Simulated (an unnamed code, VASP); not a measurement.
**Cross-check of FeSb between VASP and the unnamed code**

Wanted: the spread between two codes on one cell, functional and k mesh. The cell is taken from a series of VASP runs on this material, whose earlier steps may have relaxed, scaled or displaced it; both programs get it as it stands.

Main program and level: unnamed code; plane waves, with VASP 6.6.1 beside it; single point at PBEsol, DFT+U, band structure at PBEsol, DFT+U and electric field gradients at PBEsol, DFT+U.

In doubt: warnings of the run leave room for a lower electronic state, so energies may not be the lowest and differences between runs may mislead.

### 1. The structure

The structure is hexagonal, space group P6_3/mmc (No. 194). Conventional cell: a = 4.060 Å, b = 4.060 Å, c = 5.130 Å, α = 90.00°, β = 90.00°, γ = 120.00°. Nearest to Fe lie 2 Fe at 2.56 Å and 6 Sb at 2.67 Å. Nearest to Sb lie 6 Fe at 2.67 Å. Farther neighbours are not listed.

Structure file:

```cif
data_structure
_symmetry_space_group_name_H-M 'P 1'
_symmetry_Int_Tables_number 1
_cell_length_a 4.0600
_cell_length_b 4.0600
_cell_length_c 10.2600
_cell_angle_alpha 90.000
_cell_angle_beta 90.000
_cell_angle_gamma 120.000
_cell_volume 146.46
loop_
_atom_site_label
_atom_site_type_symbol
_atom_site_fract_x
_atom_site_fract_y
_atom_site_fract_z
_atom_site_occupancy
Fe1 Fe 0.00000 0.00000 0.00000 1
Fe2 Fe 0.00000 0.00000 0.50000 1
Fe3 Fe 0.00000 0.00000 0.25000 1
Fe4 Fe 0.00000 0.00000 0.75000 1
Sb5 Sb 0.33333 0.66667 0.12500 1
Sb6 Sb 0.33333 0.66667 0.62500 1
Sb7 Sb 0.66667 0.33333 0.37500 1
Sb8 Sb 0.66667 0.33333 0.87500 1
```

### 2. VASP: single point, PBEsol, DFT+U

With cell and atoms fixed, the geometry can't cause a difference; cores, projectors, grids and the points listed under the comparison can.

Lines of VASP's logs that name or quote its potential files are left out.

INCAR reads:

```
SYSTEM = FeSb
PREC = Accurate
ENCUT = 400
EDIFF = 1E-06
NELM = 100
ISMEAR = 0
SIGMA = 0.05
LREAL = .FALSE.
ALGO = Normal
GGA = PS
NBANDS = 38
ISPIN = 2
MAGMOM = 3 -3 3 -3 0 0 0 0
LDAU = .TRUE.
LDAUTYPE = 2
LDAUL = 2 -1
LDAUU = 5 0
LDAUJ = 0 0
LDAUPRINT = 1
LASPH = .TRUE.
LMAXMIX = 4
LORBIT = 11
LWAVE = .FALSE.
LCHARG = .FALSE.
KPAR = 8
ISIF = 2
```

POSCAR reads:

```
FeSb
1.0
    4.0600000000      0.0000000000      0.0000000000
   -2.0300000000      3.5160631394      0.0000000000
    0.0000000000      0.0000000000     10.2600000000
Fe Sb
4 4
Direct
    0.0000000000      0.0000000000      0.0000000000
    0.0000000000      0.0000000000      0.5000000000
    0.0000000000      0.0000000000      0.2500000000
    0.0000000000      0.0000000000      0.7500000000
    0.3333333333      0.6666666667      0.1250000000
    0.3333333333      0.6666666667      0.6250000000
    0.6666666667      0.3333333333      0.3750000000
    0.6666666667      0.3333333333      0.8750000000
```

KPOINTS reads:

```
Automatic mesh
0
Gamma
6 6 3
0 0 0
```

The projector-augmented-wave data sets are Fe and Sb (PBE family, release 64).

The run is started by

```sh
$ mpirun -np 8 vasp_std
```

Numbers of over 12 decimals in the logs are rounded to 6 here.

The program printed:

```text
[banner, memory and clock lines left out]
running    8 mpi-ranks, on    1 nodes
 distrk:  each k-point on    1 cores,    8 groups
 distr:  one band on    1 cores,    1 groups

 POSCAR found type information on POSCAR FeSb
 POSCAR found :  2 types and       8 ions
|                                                                             |
|           W    W    AA    RRRRR   N    N  II  N    N   GGGG   !!!           |
|           W    W   A  A   R    R  NN   N  II  NN   N  G    G  !!!           |
|           W    W  A    A  R    R  N N  N  II  N N  N  G       !!!           |
|           W WW W  AAAAAA  RRRRR   N  N N  II  N  N N  G  GGG   !            |
|           WW  WW  A    A  R   R   N   NN  II  N   NN  G    G                |
|           W    W  A    A  R    R  N    N  II  N    N   GGGG   !!!           |
|                                                                             |
|     For optimal performance we recommend to set                             |
|       NCORE = 2 up to number-of-cores-per-socket                            |
|     NCORE specifies how many cores store one orbital (NPAR=cpu/NCORE).      |
|     This setting can greatly improve the performance of VASP for DFT.       |
|     The default, NCORE=1 might be grossly inefficient on modern             |
|     multi-core architectures or massively parallel machines. Do your        |
|     Unfortunately you need to use the default for GW and RPA                |
|     calculations (for HF NCORE is supported but not extensively tested      |
|     yet).                                                                   |
|                                                                             |

|                                                                             |
|               ----> ADVICE to this user running VASP <----                  |
|                                                                             |
|     You enforced a specific xc type in the INCAR file but a different       |
|     [... a line on the potential file left out ...]
|     I HOPE YOU KNOW WHAT YOU ARE DOING!                                     |
|                                                                             |

 LDA part: xc-table for (Slater+PW92), standard interpolation
 POSCAR, INCAR and KPOINTS ok, starting setup
 FFT: planning ... GRIDC
 FFT: planning ... GRID_SOFT
 FFT: planning ... GRID
 WAVECAR not read
 entering main loop
       N       E                     dE             d eps       ncg     rms          rms(c)
DAV:   1     0.346747854339E+03    0.34675E+03   -0.16965E+04  2128   0.108E+03
DAV:   2    -0.110882300838E+02   -0.35784E+03   -0.34530E+03  2128   0.294E+02
DAV:   3    -0.393441413809E+02   -0.28256E+02   -0.26507E+02  2598   0.104E+02
DAV:   4    -0.405282468543E+02   -0.11841E+01   -0.11631E+01  2658   0.197E+01
DAV:   5    -0.405758034517E+02   -0.47557E-01   -0.47520E-01  3012   0.414E+00    0.261E+01
DAV:   6    -0.409322168101E+02   -0.35641E+00   -0.63538E+01  2684   0.131E+02    0.306E+01
DAV:   7    -0.377173577548E+02    0.32149E+01   -0.21944E+01  2520   0.688E+01    0.957E+00
DAV:   8    -0.383199346399E+02   -0.60258E+00   -0.30704E+00  3088   0.146E+01    0.564E+00
DAV:   9    -0.386847205357E+02   -0.36479E+00   -0.12152E+00  3178   0.990E+00    0.214E+00
DAV:  10    -0.388461370642E+02   -0.16142E+00   -0.18309E-01  2994   0.410E+00    0.133E+00
DAV:  11    -0.389208242396E+02   -0.74687E-01   -0.12441E-01  2790   0.394E+00    0.653E-01
DAV:  12    -0.389536514195E+02   -0.32827E-01   -0.54045E-02  3066   0.206E+00    0.510E-01
DAV:  13    -0.389743050335E+02   -0.20654E-01   -0.36125E-02  3164   0.163E+00    0.536E-01
DAV:  14    -0.389775614974E+02   -0.32565E-02   -0.50064E-03  2674   0.527E-01    0.536E-01
DAV:  15    -0.389803875323E+02   -0.28260E-02   -0.12413E-03  3270   0.366E-01    0.472E-01
DAV:  16    -0.389901763748E+02   -0.97888E-02   -0.27007E-02  3320   0.192E+00    0.239E-01
DAV:  17    -0.389920656472E+02   -0.18893E-02   -0.58416E-03  2794   0.560E-01    0.951E-02
DAV:  18    -0.389927805816E+02   -0.71493E-03   -0.20816E-03  3336   0.401E-01    0.670E-02
DAV:  19    -0.389928472228E+02   -0.66641E-04   -0.97147E-04  3064   0.219E-01    0.677E-02
DAV:  20    -0.389928930705E+02   -0.45848E-04   -0.15680E-04  2858   0.161E-01    0.368E-02
DAV:  21    -0.389929014473E+02   -0.83768E-05   -0.30744E-05  2880   0.483E-02    0.190E-02
DAV:  22    -0.389929034436E+02   -0.19963E-05   -0.77301E-06  2346   0.196E-02    0.832E-03
DAV:  23    -0.389929034270E+02    0.16617E-07   -0.41006E-06  2176   0.254E-02
   1 F= -.38992903E+02 E0= -.38987021E+02  d E =-.117650E-01  mag=     0.0000
```

OUTCAR, selected parts (step 2):

```text
ion  position               nearest neighbor table
   1  0.000  0.000  0.000-   3 2.56   4 2.56   5 2.67   8 2.67   8 2.67   5 2.67   8 2.67   5 2.67

  LATTYP: Found a hexagonal cell.
 ALAT       =     4.0600000000
 C/A-ratio  =     2.5270935961

 Subroutine GETGRP returns: Found 24 space group operations
 (whereof 12 operations were pure point group operations)

The static configuration has the point symmetry D_3d.
 The point group associated with its full space group is D_6h.

 Found     14 irreducible k-points:

   k-points           NKPTS =     14   k-points in BZ     NKDIM =     14   number of bands    NBANDS=     38

   dimension x,y,z NGX =    28 NGY =   28 NGZ =   70
   dimension x,y,z NGXF=    56 NGYF=   56 NGZF=  140

   ENCUT  =  400.0 eV  29.40 Ry    5.42 a.u.   6.62  6.62 16.73*2*pi/ulx,y,z

   NELECT =      52.0000    total number of electrons

 k-points in reciprocal lattice and weights: Automatic mesh
   0.00000000  0.00000000  0.00000000       0.009
   0.16666667  0.00000000  0.00000000       0.056
   0.33333333  0.00000000  0.00000000       0.056
   0.50000000  0.00000000  0.00000000       0.028
   0.16666667  0.16666667  0.00000000       0.056
   0.33333333  0.16666667  0.00000000       0.111
   0.33333333  0.33333333  0.00000000       0.019
   0.00000000  0.00000000  0.33333333       0.019
   0.16666667  0.00000000  0.33333333       0.111
[...]
0.33333333  0.16666667  0.33333333       0.222
   0.33333333  0.33333333  0.33333333       0.037

atom =   1  type =  1  l = 2

 onsite density matrix

spin component  1

  0.9381  0.0000 -0.0000  0.0043  0.0000
  0.0000  0.9388  0.0000 -0.0000  0.0043
 -0.0000  0.0000  0.9260 -0.0000  0.0000
  0.0043 -0.0000 -0.0000  0.9388  0.0000
  0.0000  0.0043  0.0000  0.0000  0.9381

spin component  2

  0.2350 -0.0000 -0.0000 -0.1494 -0.0000
 -0.0000  0.1560 -0.0000  0.0000 -0.1494
 -0.0000 -0.0000  0.8709  0.0000  0.0000
 -0.1494  0.0000  0.0000  0.1560 -0.0000
 -0.0000 -0.1494  0.0000 -0.0000  0.2350

 occupancies and eigenvectors

  o =  0.0410  v =  0.0000  0.0000  0.0000  0.0000  0.0000 -0.6101 -0.0000  0.0000 -0.7923 -0.0000      0.0000  0.0000  0.0000  0.0000  0.0000  0.0000  0.0000  0.0000  0.0000  0.0000
  o =  0.0410  v =  0.0000  0.0000  0.0000  0.0000  0.0000 -0.0000  0.7923 -0.0000 -0.0000  0.6101      0.0000  0.0000  0.0000  0.0000  0.0000  0.0000  0.0000  0.0000  0.0000  0.0000
  o =  0.3501  v =  0.0000  0.0000  0.0000  0.0000  0.0000 -0.7923 -0.0000 -0.0000  0.6101  0.0000      0.0000  0.0000  0.0000  0.0000  0.0000  0.0000  0.0000  0.0000  0.0000  0.0000
  o =  0.3501  v =  0.0000  0.0000  0.0000  0.0000  0.0000 -0.0000  0.6101  0.0000  0.0000 -0.7923      0.0000  0.0000  0.0000  0.0000  0.0000  0.0000  0.0000  0.0000  0.0000  0.0000
  o =  0.8709  v =  0.0000  0.0000  0.0000  0.0000  0.0000  0.0000  0.0000 -1.0000  0.0000 -0.0000      0.0000  0.0000  0.0000  0.0000  0.0000  0.0000  0.0000  0.0000  0.0000  0.0000
  o =  0.9260  v = -0.0000 -0.0000 -1.0000 -0.0000  0.0000  0.0000  0.0000  0.0000  0.0000  0.0000      0.0000  0.0000  0.0000  0.0000  0.0000  0.0000  0.0000  0.0000  0.0000  0.0000
  o =  0.9342  v = -0.7355  0.0000 -0.0000  0.6775 -0.0000  0.0000  0.0000  0.0000  0.0000  0.0000      0.0000  0.0000  0.0000  0.0000  0.0000  0.0000  0.0000  0.0000  0.0000  0.0000
  o =  0.9342  v = -0.0000 -0.6775  0.0000  0.0000  0.7355  0.0000  0.0000  0.0000  0.0000  0.0000      0.0000  0.0000  0.0000  0.0000  0.0000  0.0000  0.0000  0.0000  0.0000  0.0000
  o =  0.9428  v = -0.6775 -0.0000 -0.0000 -0.7355 -0.0000  0.0000  0.0000  0.0000  0.0000  0.0000      0.0000  0.0000  0.0000  0.0000  0.0000  0.0000  0.0000  0.0000  0.0000  0.0000
  o =  0.9428  v = -0.0000  0.7355  0.0000 -0.0000  0.6775  0.0000  0.0000  0.0000  0.0000  0.0000      0.0000  0.0000  0.0000  0.0000  0.0000  0.0000  0.0000  0.0000  0.0000  0.0000

atom =   2  type =  1  l = 2

 onsite density matrix

spin component  1

spin component  2

 occupancies and eigenvectors

  o =  0.0410  v = -0.6101  0.0000 -0.0000 -0.7923  0.0000  0.0000  0.0000  0.0000  0.0000  0.0000      0.0000  0.0000  0.0000  0.0000  0.0000  0.0000  0.0000  0.0000  0.0000  0.0000
  o =  0.0410  v =  0.0000  0.7923 -0.0000  0.0000  0.6101  0.0000  0.0000  0.0000  0.0000  0.0000      0.0000  0.0000  0.0000  0.0000  0.0000  0.0000  0.0000  0.0000  0.0000  0.0000
[...]
o =  0.3501  v =  0.0000  0.6101 -0.0000  0.0000  0.7923  0.0000  0.0000  0.0000  0.0000  0.0000      0.0000  0.0000  0.0000  0.0000  0.0000  0.0000  0.0000  0.0000  0.0000  0.0000
  o =  0.8709  v = -0.0000  0.0000  1.0000  0.0000  0.0000  0.0000  0.0000  0.0000  0.0000  0.0000      0.0000  0.0000  0.0000  0.0000  0.0000  0.0000  0.0000  0.0000  0.0000  0.0000
  o =  0.9260  v =  0.0000  0.0000  0.0000  0.0000  0.0000  0.0000 -0.0000  1.0000 -0.0000 -0.0000      0.0000  0.0000  0.0000  0.0000  0.0000  0.0000  0.0000  0.0000  0.0000  0.0000
  o =  0.9342  v =  0.0000  0.0000  0.0000  0.0000  0.0000 -0.7355 -0.0000 -0.0000 -0.6775  0.0000      0.0000  0.0000  0.0000  0.0000  0.0000  0.0000  0.0000  0.0000  0.0000  0.0000
  o =  0.9342  v =  0.0000  0.0000  0.0000  0.0000  0.0000  0.0000 -0.6775 -0.0000 -0.0000 -0.7355      0.0000  0.0000  0.0000  0.0000  0.0000  0.0000  0.0000  0.0000  0.0000  0.0000
  o =  0.9428  v =  0.0000  0.0000  0.0000  0.0000  0.0000  0.6775 -0.0000 -0.0000 -0.7355  0.0000      0.0000  0.0000  0.0000  0.0000  0.0000  0.0000  0.0000  0.0000  0.0000  0.0000
  o =  0.9428  v =  0.0000  0.0000  0.0000  0.0000  0.0000  0.0000 -0.7355  0.0000  0.0000  0.6775      0.0000  0.0000  0.0000  0.0000  0.0000  0.0000  0.0000  0.0000  0.0000  0.0000

 average (electrostatic) potential at core
       1 -41.1320       2 -41.1320       3 -41.1320       4 -41.1320       5 -84.0241
       6 -84.0241       7 -83.8795       8 -83.8795

 E-fermi :   8.5311

 spin component 1
 k-point     1 :       0.0000    0.0000    0.0000
  band No.  band energies     occupation
    ...
     19       7.2165      1.00000
     20       7.2165      1.00000
     21       7.6960      1.00000
     22       8.3338      1.00000
     23       8.5169      0.65596
     24       8.5811      0.07873
     25       8.5811      0.07873
     26       9.1717      0.00000
     27       9.1717      0.00000
     28       9.8567      0.00000
    ...

 k-point     2 :       0.1667    0.0000    0.0000
  band No.  band energies     occupation
    ...
     20       6.4130      1.00000
     21       7.1621      1.00000
     22       7.4111      1.00000
     23       7.7174      1.00000
     24       7.9656      1.00000
     25       8.8216      0.00000
     26       8.9505      0.00000
     27       9.1289      0.00000
     28       9.3230      0.00000
     29       9.7008      0.00000
    ...

 k-point     3 :       0.3333    0.0000    0.0000
  band No.  band energies     occupation
    ...
     22       6.5367      1.00000
     23       6.9147      1.00000
     24       6.9851      1.00000
     25       7.7849      1.00000
     26       8.4643      0.97049
     27       8.6788      0.00001
     28       9.2107      0.00000
     29       9.3212      0.00000
     30       9.4074      0.00000
     31      10.1051      0.00000
    ...

 k-point     4 :       0.5000    0.0000    0.0000
  band No.  band energies     occupation
    ...
     22       5.6942      1.00000
     23       6.0033      1.00000
     24       6.8651      1.00000
     25       7.4384      1.00000
     26       7.9567      1.00000
     27       8.5327      0.48126
     28       9.0113      0.00000
     29       9.1032      0.00000
     30       9.2240      0.00000
     31       9.9213      0.00000
    ...

 k-point     5 :       0.1667    0.1667    0.0000
  band No.  band energies     occupation
    ...
     22       6.3835      1.00000
     23       7.4187      1.00000
     24       7.5691      1.00000
     25       7.9630      1.00000
     26       8.0226      1.00000
     27       8.6896      0.00000
     28       9.6019      0.00000
     29       9.8651      0.00000
     30      10.0123      0.00000
     31      10.0436      0.00000
    ...

 k-point     6 :       0.3333    0.1667    0.0000
  band No.  band energies     occupation
    ...
     22       5.7212      1.00000
     23       6.3566      1.00000
     24       6.6577      1.00000
     25       7.4106      1.00000
     26       7.4239      1.00000
     27       8.5883      0.05274
     28       8.9806      0.00000
     29       9.5060      0.00000
     30       9.6163      0.00000
     31      10.1394      0.00000
    ...

  Total        9.6212865      9.6212865     10.1571002      0.0000000      0.0000000      0.0000000
  in kB      105.2479560    105.2479560    111.1092611      0.0000000      0.0000000      0.0000000
  external PRESSURE =     107.2017244 kB  Pullay stress =       0.0000000 kB

  energy-cutoff  :      400.00
  volume of cell :      146.46
      direct lattice vectors                 reciprocal lattice vectors
     4.060000000  0.000000000  0.000000000     0.246305419  0.142204500  0.000000000
    -2.030000000  3.516063139  0.000000000     0.000000000  0.284409000  0.000000000
     0.000000000  0.000000000 10.260000000     0.000000000  0.000000000  0.097465887

 POSITION                                       TOTAL-FORCE (eV/Angst)
 -----------------------------------------------------------------------------------
      0.00000      0.00000      0.00000         0.000000      0.000000     -0.080831
      0.00000      0.00000      5.13000         0.000000     -0.000000     -0.080831
      0.00000      0.00000      2.56500         0.000000      0.000000      0.080831
      0.00000      0.00000      7.69500         0.000000      0.000000      0.080831
     -0.00000      2.34404      1.28250        -0.000000      0.000000      0.000000
     -0.00000      2.34404      6.41250        -0.000000      0.000000      0.000000
      2.03000      1.17202      3.84750         0.000000     -0.000000      0.000000
      2.03000      1.17202      8.97750        -0.000000     -0.000000      0.000000
 -----------------------------------------------------------------------------------
    total drift:                               -0.000000      0.000000      0.000000

  FREE ENERGIE OF THE ION-ELECTRON SYSTEM (eV)
  ---------------------------------------------------
  free  energy   TOTEN  =       -38.9929034270 eV

  energy  without entropy=      -38.9811384031  energy(sigma->0) =      -38.98702092

 total charge
# of ion       s       p       d       tot
------------------------------------------
    1        0.416   0.475   6.306   7.198
    2        0.416   0.475   6.306   7.198
    3        0.416   0.475   6.306   7.198
    4        0.416   0.475   6.306   7.198
    5        1.161   1.303   0.057   2.521
    6        1.161   1.303   0.057   2.521
    7        1.135   1.342   0.055   2.532
    8        1.135   1.342   0.055   2.532
--------------------------------------------------
tot          6.258   7.192  25.447  38.897

 magnetization (x)
# of ion       s       p       d       tot
------------------------------------------
    1        0.029   0.039   3.022   3.090
    2       -0.029  -0.039  -3.022  -3.090
    3        0.029   0.039   3.022   3.090
    4       -0.029  -0.039  -3.022  -3.090
    5        0.031  -0.145   0.001  -0.113
    6       -0.031   0.145  -0.001   0.113
    7        0.000   0.000   0.000   0.000
    8        0.000   0.000   0.000   0.000
--------------------------------------------------
tot          0.000   0.000  -0.000  -0.000

[... 1 further part left out ...]
```

The magnetic state follows from one typed start and may not be the lowest. The k-mesh is coarse for a metal. A U on the itinerant d states of such a compound is hard to justify; it moves the bands at the Fermi level and favours large moments. The PAW data sets were made with PBE, which is usual practice but a small mismatch for other functionals. At this level the cell is under a pressure of 10.7 GPa, so at these settings it is away from equilibrium.

(Continued in part 2 of 3.)

[Lines on the potential files, build, host, timing and source positions are cut from VASP's logs without a mark.]

[Logs are printed without paths, hosts, clocks, repeated set-up lines and the standing remarks that a program may print on its own settings, such as how far it seeks lower states.]

[Hosts, paths, dates, database ids (printed as entryN), source tags and the programs' standing remarks are cut or masked in the printed files.]
